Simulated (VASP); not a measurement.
# CaFe2As2 (I4/mmm) in VASP: further runs

CaFe2As2 is run at these levels: PBEsol; tasks: single point, relaxation of shape and atoms at fixed volume.

All numbers are computed with VASP 6.6.1; they aren't measurements. Logs are shortened: lines on timing, memory, paths and dates and some standing lists are left out, and cuts for length are marked.

## Step 1: The cell of the first run

The structure is tetragonal, space group I4/mmm (No. 139). The conventional cell has a = 3.801 Å, b = 3.801 Å, c = 9.588 Å, α = 90.00°, β = 90.00°, γ = 90.00°. Ca (site symmetry 4/mmm) has 10 As at 2.96 to 3.54 Å and 8 Fe at 3.06 Å and 4 Ca at 3.80 Å within 3.9 Å. Within 2.9 Å of Fe (site symmetry -4m2) lie 4 As at 2.22 Å and 4 Fe at 2.69 Å. Within 3.0 Å of As (site symmetry 4mm) lie 4 Fe at 2.22 Å and 1 As at 2.50 Å and 4 Ca at 2.96 Å.

## Step 2: Single point, PBEsol (13.85 Å³/atom)

Input file INCAR:

```
  PREC = Accurate
  ENCUT = 520
  EDIFF = 1E-6
  ISMEAR = 0
  SIGMA = 0.1
  LREAL = False
  LASPH = True
  NELM = 80
  ALGO = Fast
  ISIF = 2
  LWAVE = False
  LCHARG = False
  GGA = PS
  NBANDS = 26
```

Input file KPOINTS:

```
regular mesh
0
Gamma
  10 10 10
```

Input file POSCAR:

```
CaFe2As2
1.0
    0.0000000000      2.6879240987      4.7938969159
    2.6879240987      0.0000000000      4.7938969159
    2.6879240987      2.6879240987      0.0000000000
Ca Fe As
1 2 2
Direct
    0.5000000000      0.5000000000      0.5000000000
    0.2500000000      0.2500000000      0.2500000000
    0.7500000000      0.7500000000      0.7500000000
    0.8696492341      0.8696492341      0.1303507659
    0.1303507659      0.1303507659      0.8696492341
```

Potentials or basis: VASP PAW PBE potentials, release 64 (Ca_sv, Fe, As).

Run with:

```
> cat potpaw_PBE.64/Ca_sv/POTCAR potpaw_PBE.64/Fe/POTCAR potpaw_PBE.64/As/POTCAR > POTCAR
> mpirun -np 1 vasp_std > vasp.out
```

OUTCAR:

```text
PREC = Accurate
   ENCUT = 520
   EDIFF = 1E-6
   ISMEAR = 0
   LREAL = False
   LASPH = True
   NELM = 80
   ISIF = 2
   GGA = PS

 ion  position               nearest neighbor table
   1  0.500  0.500  0.500-   5 2.96   5 2.96   5 2.96   5 2.96   4 2.96   4 2.96   4 2.96   4 2.96
                             2 3.06   2 3.06   3 3.06   3 3.06   2 3.06   2 3.06   3 3.06   3 3.06
   2  0.250  0.250  0.250-   4 2.22   4 2.22   5 2.22   5 2.22   3 2.69   3 2.69   3 2.69   3 2.69
                             1 3.06   1 3.06   1 3.06   1 3.06
   3  0.750  0.750  0.750-   4 2.22   4 2.22   5 2.22   5 2.22   2 2.69   2 2.69   2 2.69   2 2.69
                             1 3.06   1 3.06   1 3.06   1 3.06
   4  0.870  0.870  0.130-   3 2.22   3 2.22   2 2.22   2 2.22   5 2.50   1 2.96   1 2.96   1 2.96
                             1 2.96
   5  0.130  0.130  0.870-   3 2.22   3 2.22   2 2.22   2 2.22   4 2.50   1 2.96   1 2.96   1 2.96
                             1 2.96

  LATTYP: Found a body centered tetragonal cell.
 ALAT       =     3.8012987150
 C/A-ratio  =     2.5222416207

  Lattice vectors:

 A1 = (  -2.6879240987,   0.0000000000,   4.7938969159)
 A2 = (   2.6879240987,   0.0000000000,   4.7938969159)
 A3 = (   0.0000000000,   2.6879240987,  -4.7938969159)

Analysis of symmetry for initial positions (statically):
=====================================================================
 Subroutine PRICEL returns:
 Original cell was already a primitive cell.

 Routine SETGRP: Setting up the symmetry group for a
 body centered tetragonal supercell.

 Subroutine GETGRP returns: Found 16 space group operations
 (whereof 16 operations were pure point group operations)
 out of a pool of 16 trial point group operations.

The static configuration has the point symmetry D_4h.

Analysis of symmetry for dynamics (positions and initial velocities):
=====================================================================
 Subroutine PRICEL returns:
 Original cell was already a primitive cell.

 Routine SETGRP: Setting up the symmetry group for a
 body centered tetragonal supercell.

 Subroutine GETGRP returns: Found 16 space group operations
 (whereof 16 operations were pure point group operations)
 out of a pool of 16 trial point group operations.

The dynamic configuration has the point symmetry D_4h.

 Subroutine INISYM returns: Found 16 space group operations
 (whereof 16 operations are pure point group operations),
 and found     1 'primitive' translations

----------------------------------------------------------------------------------------

                                     Primitive cell

  volume of cell :      69.2712

  direct lattice vectors                    reciprocal lattice vectors
     0.000000000  2.687924099  4.793896916    -0.186017157  0.186017157  0.104299281
     2.687924099  0.000000000  4.793896916     0.186017157 -0.186017157  0.104299281
     2.687924099  2.687924099  0.000000000     0.186017157  0.186017157 -0.104299281

  length of vectors
     5.496033442  5.496033442  3.801298715     0.282989586  0.282989586  0.282989586

  position of ions in fractional coordinates (direct lattice)
     0.500000000  0.500000000  0.500000000
     0.250000000  0.250000000  0.250000000
     0.750000000  0.750000000  0.750000000
     0.869649234  0.869649234  0.130350766
     0.130350766  0.130350766  0.869649234

  ion indices of the primitive-cell ions
   primitive index   ion index
                 1           1
                 2           2
                 3           3
                 4           4
                 5           5

----------------------------------------------------------------------------------------

 KPOINTS: regular mesh

Automatic generation of k-mesh.
 Grid dimensions read from file:
 generate k-points for:   10   10   10

 Generating k-lattice:

  Cartesian coordinates                     Fractional coordinates (reciprocal lattice)
    -0.018601716  0.018601716  0.010429928     0.100000000  0.000000000  0.000000000
     0.018601716 -0.018601716  0.010429928     0.000000000  0.100000000  0.000000000
     0.018601716  0.018601716 -0.010429928    -0.000000000 -0.000000000  0.100000000

  Length of vectors
     0.028298959  0.028298959  0.028298959

  Shift w.r.t. Gamma in fractional coordinates (k-lattice)
     0.000000000  0.000000000  0.000000000

 Subroutine IBZKPT returns following result:
 ===========================================

 Found    102 irreducible k-points:

 Following reciprocal coordinates:
            Coordinates               Weight
  0.000000  0.000000  0.000000      1.000000
  0.100000  0.000000  0.000000      8.000000
  0.200000  0.000000  0.000000      8.000000
  0.300000  0.000000  0.000000      8.000000
  0.400000  0.000000  0.000000      8.000000
  0.500000  0.000000  0.000000      4.000000
[... 16 lines left out ...]
  0.300000  0.300000  0.000000      2.000000
  0.400000  0.300000  0.000000      8.000000
 [... further k-points ...]
   k-points           NKPTS =    102   k-points in BZ     NKDIM =    102   number of bands    NBANDS=     26
   number of dos      NEDOS =    301   number of ions     NIONS =      5
   total plane-waves  NPLWV =  49392
   dimension x,y,z NGX =    42 NGY =   42 NGZ =   28
   dimension x,y,z NGXF=    84 NGYF=   84 NGZF=   56
   ions per type =               1   2   2
   NGX,Y,Z   is equivalent  to a cutoff of  12.70, 12.70, 12.25 a.u.
   NGXF,Y,Z  is equivalent  to a cutoff of  25.41, 25.41, 24.49 a.u.
 SYSTEM =  unknown system
   PREC   = accura    normal or accurate (medium, high low for compatibility)
   ISTART =      0    job   : 0-new  1-cont  2-samecut
   ICHARG =      2    charge: 1-file 2-atom 10-const
   ISPIN  =      1    spin polarized calculation?
   LNONCOLLINEAR =      F non collinear calculations
   LSORBIT =      F    spin-orbit coupling
   LASPH  =      T    aspherical Exc in radial PAW
   ENCUT  =  520.0 eV  38.22 Ry    6.18 a.u.  10.22 10.22  7.07*2*pi/ulx,y,z
   NELM   =     80;   NELMIN=  2; NELMDL= -5     # of ELM steps
   EDIFF  = 0.1E-05   stopping-criterion for ELM
   LREAL  =      F    real-space projection
   EDIFFG = 0.1E-04   stopping-criterion for IOM
   NSW    =      0    number of steps for IOM
   IBRION =     -1    ionic relax: 0-MD 1-quasi-New 2-CG
   NFREE  =      0    steps in history (QN), initial steepest desc. (CG)
   ISIF   =      2    stress and relaxation
   ISYM   =      2    0-nonsym 1-usesym 2-fastsym
   POTIM  = 0.5000    time-step for ionic-motion
   TEBEG  =    0.0;   TEEND  =   0.0 temperature during run
   PSTRESS=    0.0 pullay stress
   NELECT =      36.0000    total number of electrons
   NUPDOWN=      -1.0000    fix difference up-down
   EMIN   =  10.00;   EMAX   =-10.00  energy-range for DOS
   EFERMI =   0.00;   METHOD = LEGACY
   ISMEAR =     0;   SIGMA  =   0.10  broadening in eV -4-tet -1-fermi 0-gaus
   EFERMI_NEDOS =   21; number of points for ismear=-14 and -15
   IALGO  =     68    algorithm
   IMIX   =      4    mixing-type and parameters
     AMIX     =   0.40;   BMIX     =  1.00
     AMIX_MAG =   1.60;   BMIX_MAG =  1.00
  volume/ion in A,a.u.               =      13.85        93.49
  Fermi-wavevector in a.u.,A,eV,Ry     =   1.316209  2.487274 23.570807  1.732405
  Thomas-Fermi vector in A             =   2.446337
   LORBIT       =      0    0 simple, 1 ext, 2 COOP (PROOUT), +10 PAW based schemes
   GGA     = PS    functional components
   LHFCALC =     F    Hartree Fock is set to
   AEXX    =    0.0000 exact exchange contribution
   IVDW    =     0    specifies the selected vdW correction
   LEPSILON=     F    determine dielectric tensor
   LRPA    =     F    only Hartree local field effects (RPA)
 non-spin polarized calculation
 RMM-DIIS sequential band-by-band and
 Gauss-broadening in eV      SIGMA  =   0.10
  energy-cutoff  :      520.00
  volume of cell :       69.27
 maximum number of plane-waves:      1881
 NGX is ok and might be reduce to    42
   NGX = 21   NGY = 21   NGZ = 15

 number of electron      35.9999995 magnetization

 Free energy of the ion-electron system (eV)
  ---------------------------------------------------
  ext. energy  EPLUGINS =         0.00000000
  ---------------------------------------------------
  free energy    TOTEN  =       -32.70961631 eV

  energy without entropy =      -32.69840196  energy(sigma->0) =      -32.70400914

 E-fermi :   7.4406     XC(G=0): -12.1007

 val. band max:        7.4223894042   @ k =  -0.3000   0.2000   0.0000
 cond. band min:       7.4485880501   @ k =  -0.1000   0.5000   0.4000
 fundamental gap:      0.0261986458
 Fermi energy:         7.4405767910

 k-point     1 :       0.0000    0.0000    0.0000
  band No.  band energies     occupation
      1     -32.5518      2.00000
      2     -13.7709      2.00000
      3     -13.7709      2.00000
      4     -13.7154      2.00000
      5      -6.8893      2.00000
      6      -3.2914      2.00000
[... 18 lines left out ...]
     25      12.5631      0.00000
     26      13.2742      0.00000

 k-point     2 :       0.1000    0.0000    0.0000
  band No.  band energies     occupation
      1     -32.5507      2.00000
      2     -13.7922      2.00000
      3     -13.7687      2.00000
      4     -13.7139      2.00000
      5      -6.7893      2.00000
      6      -3.3467      2.00000
[... 18 lines left out ...]
     25      12.6146      0.00000
     26      13.0221      0.00000

 k-point     3 :       0.2000    0.0000    0.0000
  band No.  band energies     occupation
      1     -32.5481      2.00000
      2     -13.8468      2.00000
      3     -13.7627      2.00000
      4     -13.7095      2.00000
      5      -6.5096      2.00000
      6      -3.4940      2.00000
[... 572 lines left out ...]
 k-point    23 :       0.3000    0.3000    0.0000
  band No.  band energies     occupation
      1     -32.5513      2.00000
      2     -13.7705      2.00000
      3     -13.7705      2.00000
      4     -13.7393      2.00000
      5      -6.3811      2.00000
      6      -4.4197      2.00000
[... 18 lines left out ...]
     25      12.5936      0.00000
     26      12.9477      0.00000

 k-point    24 :       0.4000    0.3000    0.0000
  band No.  band energies     occupation
      1     -32.5503      2.00000
      2     -13.7914      2.00000
      3     -13.7682      2.00000
      4     -13.7401      2.00000
      5      -6.1446      2.00000
      6      -4.6426      2.00000
[... 18 lines left out ...]
     25      11.9465      0.00000
     26      12.1019      0.00000

 [... further k-points ...]
[... 5 lines left out ...]
  --------------------------------------------------------------------------------------
  -------------------------------------------------------------------------------------
  Total        8.4986943      8.4986943      8.4691105      0.0000000      0.0000000     -0.0000000
  in kB      196.5667694    196.5667694    195.8825255      0.0000000      0.0000000     -0.0000000
  external PRESSURE =     196.3386881 kB  Pullay stress =       0.0000000 kB

 VOLUME and BASIS-vectors are now :
 -----------------------------------------------------------------------------
  energy-cutoff  :      520.00
  volume of cell :       69.27
      direct lattice vectors                 reciprocal lattice vectors
     0.000000000  2.687924099  4.793896916    -0.186017157  0.186017157  0.104299281
     2.687924099  0.000000000  4.793896916     0.186017157 -0.186017157  0.104299281
     2.687924099  2.687924099  0.000000000     0.186017157  0.186017157 -0.104299281

 POSITION                                       TOTAL-FORCE (eV/Angst)
 -----------------------------------------------------------------------------------
      2.68792      2.68792      4.79390         0.000000      0.000000      0.000000
      1.34396      1.34396      2.39695         0.000000      0.000000      0.000000
      4.03189      4.03189      7.19085        -0.000000     -0.000000      0.000000
      2.68792      2.68792      8.33802        -0.000000      0.000000      0.021703
      2.68792      2.68792      1.24978        -0.000000      0.000000     -0.021703
 -----------------------------------------------------------------------------------
    total drift:                               -0.000000     -0.000000      0.000000

  FREE ENERGIE OF THE ION-ELECTRON SYSTEM (eV)
  ---------------------------------------------------
  free  energy   TOTEN  =       -32.7096163092 eV

  energy  without entropy=      -32.6984019621  energy(sigma->0) =      -32.70400914
```

Run time: 5 min. Hardware: 1 thread of Intel Xeon Platinum 8559C (Emerald Rapids), shared host; peak memory 0.35 GiB.

Results:

| Property | Result |
| --- | --- |
| Free energy | -32.7096 eV |
| Pressure | 19.6 GPa |
| Largest force | 0.022 eV/Å |
| Band gap on the k mesh | zero (bands 18 and 19 overlap by 1.28 eV) |

Forces on the atoms (eV/Å):
```
Ca   0.000  0.000  0.000
Fe   0.000  0.000  0.000
Fe   0.000  0.000  0.000
As   0.000  0.000  0.022
As   0.000  0.000 -0.022
```

Levels at points of the mesh, in eV from the Fermi level:
| k point | band 16 | band 17 | band 18 | band 19 | band 20 | band 21 |
| --- | --- | --- | --- | --- | --- | --- |
| (0.00, 0.00, 0.00) | -0.30 | -0.30 | -0.18 | 0.36 | 0.66 | 2.14 |
| (0.50, 0.00, 0.00) | -1.34 | -0.99 | -0.56 | 0.66 | 1.68 | 2.01 |
| (0.50, 0.50, 0.00) | -0.09 | -0.09 | 0.05 | 0.66 | 1.99 | 2.33 |
| (0.50, 0.00, 0.50) | -0.92 | -0.79 | -0.47 | -0.44 | 0.84 | 1.04 |

Caveat: the cell stands under pressure; the PAW data sets were made with another functional, which shifts forces and pressure a little; the run has no spin polarisation.

## Step 3: Single point, PBEsol (14.33 Å³/atom)

This run uses another cell than the first one, of 14.33 Å³/atom.

Input file INCAR:

```
SYSTEM = CaFe2As2
  PREC = Accurate
  ENCUT = 520
  EDIFF = 1E-7
  ISMEAR = 0
  SIGMA = 0.1
  LREAL = .FALSE.
  LASPH = .TRUE.
  NELM = 100
  ALGO = Fast
  ISIF = 2
  LWAVE = .FALSE.
  LCHARG = .FALSE.
  GGA = PS
  NBANDS = 26
```

Input file KPOINTS:

```
regular mesh
0
G
  10 10 10
  0 0 0
```

Input file POSCAR:

```
CaFe2As2
1.0
    0.0000000000      2.7144842225      4.8607890041
    2.7144842225      0.0000000000      4.8607890041
    2.7144842225      2.7144842225      0.0000000000
Ca Fe As
1 2 2
Direct
    0.5000000000      0.5000000000      0.5000000000
    0.2500000000      0.2500000000      0.2500000000
    0.7500000000      0.7500000000      0.7500000000
    0.8682271805      0.8682271805      0.1317728195
    0.1317728195      0.1317728195      0.8682271805
```

Potentials or basis: VASP PAW PBE potentials, release 64 (Ca_sv, Fe, As).

Run with:

```
> cat potpaw_PBE.64/Ca_sv/POTCAR potpaw_PBE.64/Fe/POTCAR potpaw_PBE.64/As/POTCAR > POTCAR
> mpirun -np 1 vasp_std > vasp.out
```

It took 6 min on 1 thread of Intel Xeon Platinum 8559C (Emerald Rapids), shared host; peak memory 0.37 GiB.

It converged, with:

```yaml
Free_energy: -32.9505 eV
Pressure: 13.3 GPa
Largest_force: 0.031 eV/Å
Band_gap_on_the_k_mesh: zero (bands 18 and 19 overlap by 1.23 eV)
```

Forces on the atoms (eV/Å):
```
Ca   0.000  0.000  0.000
Fe   0.000  0.000  0.000
Fe   0.000  0.000  0.000
As   0.000  0.000  0.031
As   0.000  0.000 -0.031
```

Stress tensor (GPa, compression positive):
```
13.33  0.00  0.00
 0.00 13.33  0.00
 0.00  0.00 13.22
```

Levels at points of the mesh, in eV from the Fermi level:
```
           k point  band 14  band 15  band 16  band 17  band 18  band 19  band 20  band 21  band 22  band 23
(0.00, 0.00, 0.00)    -0.86    -0.80    -0.29    -0.29    -0.20     0.44     0.61     2.13     2.13     3.76
(0.50, 0.00, 0.00)    -1.53    -1.33    -1.32    -0.95    -0.54     0.69     1.63     1.90     2.67     3.79
(0.50, 0.50, 0.00)    -1.74    -0.18    -0.09    -0.09     0.10     0.61     1.95     2.06     3.61     3.61
(0.50, 0.00, 0.50)    -2.05    -1.73    -0.90    -0.77    -0.46    -0.44     0.79     0.97     1.25     4.88
```

Caveat: the cell stands under pressure; the PAW data sets were made with another functional, which shifts forces and pressure a little; the run has no spin polarisation.

[end of part 1 of 2]

The gap in the log of VASP goes by the Fermi energy; the results here count the filled bands.